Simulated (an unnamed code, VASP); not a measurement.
# SnWO4: VASP beside the unnamed code, part 2 of 2

One calculation is typed for both programs; each brings its own data sets. How far apart do they land? The cell is taken from a series of runs on this material, whose earlier steps may have relaxed, scaled, displaced or heated it; both programs get it as it stands.

VASP 6.6.1 and the unnamed code.

So far: Starting point; VASP: single point, r2SCAN.

### 3. The unnamed code: single point, r2SCAN

Level of this step: the unnamed code beside VASP: Kohn-Sham DFT, plane waves, r2SCAN (unnamed code).

The unnamed code runs on its default PAW (the set named soft_2) files.

The same cell, functional, mesh and smearing now go to the unnamed code, which takes its cutoff from its data sets.

input.yaml

```yaml
crystal:
  lattice:
    - [5.6279353211, 0.0, 0.0]
    - [0.0, 11.714654911, 0.0]
    - [0.0, 0.0, 5.0168541571]
  atoms:
    - { symbol: Sn, position: [0.25, 0.0, 0.2131986566] }
    - { symbol: Sn, position: [0.25, 0.5, 0.2868013434] }
    - { symbol: Sn, position: [0.75, 0.0, 0.7868013434] }
    - { symbol: Sn, position: [0.75, 0.5, 0.7131986566] }
    - { symbol: W, position: [0.661531319, 0.25, 0.25] }
    - { symbol: W, position: [0.838468681, 0.75, 0.25] }
    - { symbol: W, position: [0.338468681, 0.75, 0.75] }
    - { symbol: W, position: [0.161531319, 0.25, 0.75] }
    - { symbol: O, position: [0.3689163375, 0.2963955713, 0.9989612211] }
    - { symbol: O, position: [0.1310836625, 0.7036044287, 0.9989612211] }
    - { symbol: O, position: [0.3689163375, 0.2036044287, 0.5010387789] }
    - { symbol: O, position: [0.1310836625, 0.7963955713, 0.5010387789] }
    - { symbol: O, position: [0.6310836625, 0.7036044287, 0.0010387789] }
    - { symbol: O, position: [0.8689163375, 0.2963955713, 0.0010387789] }
    - { symbol: O, position: [0.6310836625, 0.7963955713, 0.4989612211] }
    - { symbol: O, position: [0.8689163375, 0.2036044287, 0.4989612211] }
    - { symbol: O, position: [0.0965263677, 0.3950941111, 0.6011804929] }
    - { symbol: O, position: [0.4034736323, 0.6049058889, 0.6011804929] }
    - { symbol: O, position: [0.0965263677, 0.1049058889, 0.8988195071] }
    - { symbol: O, position: [0.4034736323, 0.8950941111, 0.8988195071] }
    - { symbol: O, position: [0.9034736323, 0.6049058889, 0.3988195071] }
    - { symbol: O, position: [0.5965263677, 0.3950941111, 0.3988195071] }
    - { symbol: O, position: [0.9034736323, 0.8950941111, 0.1011804929] }
    - { symbol: O, position: [0.5965263677, 0.1049058889, 0.1011804929] }
kpoints:
  mp_grid: { grid: [4, 2, 6] }
  band_path:
    path:
      - [[0.0, 0.0, 0.0], [0.5, 0.0, 0.0], [0.5, 0.5, 0.0], [0.0, 0.5, 0.0], [0.0, 0.0, 0.0], [0.0, 0.0, 0.5], [0.5, 0.0, 0.5], [0.5, 0.5, 0.5], [0.0, 0.5, 0.5], [0.0, 0.0, 0.5]]
      - [[0.5, 0.0, 0.0], [0.5, 0.0, 0.5]]
      - [[0.0, 0.5, 0.0], [0.0, 0.5, 0.5]]
      - [[0.5, 0.5, 0.0], [0.5, 0.5, 0.5]]
    npoints: 10
hamiltonian:
  xc: r2scan
scf:
  occupations: { method: fermi_dirac, width: 0.02 }
  n_extra_bands: 12
output:
  eigenvalues: true
  forces: true
  stress: true
```

Launch:

```
dft run input.yaml --threads 24 --pin off --max-ram 82944MiB --backend cuda --events-out ev --progress --plain --runs-dir out --devices 1 --max-vram 78GiB
```

Numbers of over 12 decimals in the logs are rounded to 6 here.

What it wrote:

```text
scf.n_extra_bands = 12 over 104 filled bands (N_el = 208.0): the run solves 116 bands
GPUs: using 1 of 1 available (devices: 1).
Engine: dft, aarch64-unknown-linux-gnu
Pseudopotentials: kind: paw
Pseudopotential: Sn, paw, valence charge 14, recommended cutoff 500 eV (meta_gga), Sn.paw
Pseudopotential: W, paw, valence charge 14, recommended cutoff 500 eV (meta_gga), W.paw
Pseudopotential: O, paw, valence charge 6, recommended cutoff 500 eV (meta_gga), O.paw
Functional definition: r2SCAN
  parameter k0 = 0.174
  parameter k1 = 0.065
  parameter a1 = 4.9479
  exchange = r2scan_x(k0 = k0, k1 = k1, a1 = a1)
  correlation = r2scan_c
[...]
Crystal: 24 atoms, lattice volume = 330.758 Å³
Basis set: ecut = 500 eV, 8393 PW (Γ), exchange–correlation on 180×360×160 points (64 copies of the dense FFT grid, shifted against one another)
Bands: 116, of which v1, the nominal top of the filled ones, is band 104 counted from 1 (103 counted from 0)
Symmetry: 8 space group operations
Space group: Pnna (ITA 52), of the structure as read, at distance tolerance 6.9e-5 Å
k-points: 24 of 48
Non-local potential: Sn, projectors of the file, l = 0: 2, l = 1: 2, l = 2: 2, l = 3: 2
Non-local potential: W, projectors of the file, l = 0: 3, l = 1: 2, l = 2: 2, l = 3: 1
Non-local potential: O, projectors of the file, l = 0: 2, l = 1: 2, l = 2: 1
PAW form: soft (Blöchl's): semilocal exchange-correlation on the pseudo side does not see the compensation charge
PAW frozen core: Sn, regenerated for the run's functional (the file was generated under x = pbe(κ = 0.804, μ = 0.219515), c = pbe(β = 0.066725))
PAW frozen core: W, regenerated for the run's functional (the file was generated under x = pbe(κ = 0.804, μ = 0.219515), c = pbe(β = 0.066725))
PAW frozen core: O, regenerated for the run's functional (the file was generated under x = pbe(κ = 0.804, μ = 0.219515), c = pbe(β = 0.066725))
PAW one-centre angular grid: Sn, 590 points (default); XC on 249 of its mesh's 2787 points in the sphere
PAW one-centre angular grid: W, 590 points (default); XC on 160 Gauss nodes
PAW one-centre angular grid: O, 302 points (default); XC on 160 Gauss nodes
Initial density: superposition of atomic densities (neutral atoms: chi_scale 0, normalization atom), corrected by the library's trained network
Initial wavefunctions: pseudopotential atomic-orbital guess
[...]
Functional: x = r2scan, c = r2scan; τ floored in thin density (d = 2e-4 eV/Å³)
SCF iter   1: F=—  HF=-74847.755870 eV  |F-HF|=—  |Δ(HF+E_count)|=         —  Δρ=1.13e-2  dr2=5.26e-1  dr2_τ=1.44e0  ethr=1.77e-3  ⟨swp⟩=6.1  Hψ=10444  notcnv=0
preconditioner: auto → Resta (q_TF=auto, 2.525 Å⁻¹)  ε∞=4.9  [insulator: Δε(μ)=1.702 eV  Ē_g=13.755 eV  σ=0.020 eV  W_gap=1.00  n_scr=84 (ndim 8)  ℏωp=27.1 eV  f_vac=0.043  D(μ)=0.00/eV (n_scr^D=0)  ε∞_Penn≈4.9]
SCF iter   2: F=—  HF=-74848.033355 eV  |F-HF|=—  |Δ(HF+E_count)|=   2.77e-1  Δρ=5.92e-3  dr2=4.56e-2  dr2_τ=3.54e-2  ethr=2.53e-4  ⟨swp⟩=2.0  Hψ=5068  notcnv=0  defer=185
SCF iter   3: F=—  HF=-74848.038412 eV  |F-HF|=—  |Δ(HF+E_count)|=   5.06e-3  Δρ=2.93e-3  dr2=1.76e-2  dr2_τ=1.32e-3  ethr=2.19e-5  ⟨swp⟩=2.0  Hψ=4224  notcnv=0  defer=185
SCF iter   4: F=—  HF=-74848.039598 eV  |F-HF|=—  |Δ(HF+E_count)|=   1.19e-3  Δρ=5.58e-4  dr2=8.63e-4  dr2_τ=1.46e-4  ethr=8.46e-6  ⟨swp⟩=2.0  Hψ=4058  notcnv=0  defer=185
SCF iter   5: F=—  HF=-74848.040088 eV  |F-HF|=—  |Δ(HF+E_count)|=   4.91e-4  Δρ=1.93e-4  dr2=1.15e-4  dr2_τ=1.37e-5  ethr=4.15e-7  ⟨swp⟩=2.0  Hψ=4228  notcnv=0  defer=185
SCF iter   6: F=—  HF=-74848.038463 eV  |F-HF|=—  |Δ(HF+E_count)|=   1.63e-3  Δρ=1.13e-4  dr2=4.28e-5  dr2_τ=4.87e-6  ethr=5.51e-8  ⟨swp⟩=2.0  Hψ=4122  notcnv=0  defer=185
SCF iter   7: F=—  HF=-74848.039298 eV  |F-HF|=—  |Δ(HF+E_count)|=   8.35e-4  Δρ=2.09e-5  dr2=1.39e-6  dr2_τ=1.65e-7  ethr=2.06e-8  ⟨swp⟩=2.0  Hψ=4080  notcnv=0  defer=185
SCF iter   8: F=—  HF=-74848.039298 eV  |F-HF|=—  |Δ(HF+E_count)|=   7.75e-7  Δρ=6.07e-6  dr2=1.25e-7  dr2_τ=1.31e-8  ethr=6.68e-10  ⟨swp⟩=2.0  Hψ=4458  notcnv=0  defer=185
[...]
SCF 1 converged in 9 iterations: F = -74848.039298 eV  dr2 = 5.45e-9
[...]
SCF converged after 9 iterations
[...]
0.000000       0.030886       0.000000
        0.000000       0.000000       0.046891
  P = ⅓ Tr σ = 0.0387 GPa (0.387 kbar)
--- Band table (eV; the first three rows and the last of 24) ---
  k-point 0: bands = ["-68.7003", "-68.7003", "-68.6988", "-68.6988", "-32.4301", "-32.4301", "-32.3894", "-32.3894", "-32.3669", "-32.3669", "-32.3046", "-32.3046", "-32.2297", "-32.2296", "-32.2169", "-32.2169", "-12.4516", "-12.3838", "-12.3793", "-12.3608", "-12.3259", "-12.2898", "-12.1277", "-12.1216", "-12.1036", "-12.0982", "-12.0953", "-12.0947", "-12.0496", "-12.0468", "-12.0275", "-12.0265", "-11.9947", "- [...]
  k-point 1: bands = ["-68.7002", "-68.7002", "-68.6989", "-68.6989", "-32.4261", "-32.4261", "-32.3837", "-32.3836", "-32.3712", "-32.3712", "-32.3103", "-32.3103", "-32.2290", "-32.2289", "-32.2179", "-32.2179", "-12.4453", "-12.3841", "-12.3833", "-12.3699", "-12.3205", "-12.2937", "-12.1251", "-12.1210", "-12.1038", "-12.0996", "-12.0949", "-12.0946", "-12.0508", "-12.0464", "-12.0272", "-12.0265", "-11.9976", "- [...]
  k-point 2: bands = ["-68.6999", "-68.6999", "-68.6992", "-68.6992", "-32.4148", "-32.4147", "-32.3830", "-32.3830", "-32.3681", "-32.3681", "-32.3258", "-32.3258", "-32.2269", "-32.2268", "-32.2206", "-32.2205", "-12.4293", "-12.3940", "-12.3855", "-12.3822", "-12.3133", "-12.3017", "-12.1211", "-12.1198", "-12.1043", "-12.1021", "-12.0947", "-12.0940", "-12.0496", "-12.0453", "-12.0265", "-12.0262", "-12.0048", "- [...]
  k-point 23: bands = ["-68.6996", "-68.6996", "-68.6996", "-68.6996", "-32.4201", "-32.4201", "-32.4201", "-32.4201", "-32.3271", "-32.3271", "-32.3271", "-32.3271", "-32.2222", "-32.2222", "-32.2222", "-32.2222", "-12.4546", "-12.4546", "-12.4201", "-12.4201", "-12.1741", "-12.1741", "-12.1642", "-12.1642", "-12.1047", "-12.1047", "-12.1018", "-12.1018", "-12.0395", "-12.0395", "-12.0395", "-12.0395", "-12.0126", " [...]
```

Wall time 5.2 s (1 × NVIDIA GB200 (shared by up to 2 runs) with 24 threads of Arm Neoverse V2, shared host); peak memory 1.6 GiB.

### 4. Differences

Known differences besides the potentials themselves: VASP keeps PBE cores, the unnamed code makes them for the functional; the data sets hold 208 valence electrons in the unnamed code (on its default PAW (the set named soft_2) files) and 176 in VASP; the cutoff is 500 eV in the unnamed code and 660 eV in VASP. Total energies have different zeros and are not compared.

Both answers:

```csv
quantity,unnamed code,VASP,difference
pressure (GPa),0.04,0.53,-0.49
gap on the k mesh (eV),1.564,1.477,+0.087
```

Forces on 7 of the 24 atoms, those with the largest forces and the largest differences (eV/Å; atoms numbered as in POSCAR):

```csv
atom,"unnamed code x, y, z","VASP x, y, z"
O18,"0.002, -0.007, -0.002","0.040, -0.127, -0.036"
O19,"-0.002, -0.007, 0.002","-0.040, -0.127, 0.036"
O20,"0.002, 0.007, 0.002","0.040, 0.127, 0.036"
O21,"0.002, -0.007, 0.002","0.040, -0.127, 0.036"
O22,"-0.002, 0.007, 0.002","-0.040, 0.127, 0.036"
O23,"0.002, 0.007, -0.002","0.040, 0.127, -0.036"
O24,"-0.002, -0.007, -0.002","-0.040, -0.127, -0.036"
```

The forces differ by 64 meV/Å r.m.s., where the r.m.s. force is 0.003 eV/Å in the unnamed code and 0.067 eV/Å in VASP: the atoms lie near their places of rest in the unnamed code, so a percentage would say little (all taken over all components). A gap on the mesh is an upper bound, since the band edges may lie between its points; neither run holds spin-orbit coupling, which can move the band edges of a compound of W.

### 5. Outcome

| Quantity | Value |
| --- | --- |
| r.m.s. force difference (single point, r2SCAN) | 64 meV/Å |
| difference in gap on the k mesh (single point, r2SCAN) | 0.087 eV |

In words: The r.m.s. force difference is 64 meV/Å (single point, r2SCAN), beyond the 12 meV/Å picked in this series as the mark of a large difference. The data sets hold unlike numbers of valence electrons (208 in the unnamed code and 176 in VASP), so part of the differences may come from the potentials. By the marks of this series, far apart in the single point, r2SCAN pair: the r.m.s. force difference, 64 meV/Å and the difference in gap on the k mesh, 0.087 eV. What causes the difference of the single point, r2SCAN pair stays open here. Such differences can come from data sets, numerical settings and the points named under the comparisons, not from the functional's error against experiment.

[Lines on the potential files, build, host, timing and source positions are cut from VASP's logs without a mark.]

[Logs are printed without paths, hosts, clocks, repeated set-up lines and the standing remarks that a program may print on its own settings, such as how far it seeks lower states.]

[Hosts, paths, dates, database ids (printed as entryN), source tags and the programs' standing remarks are cut or masked in the printed files.]

[VASP runs that did not converge can be left out without a line of their own.]
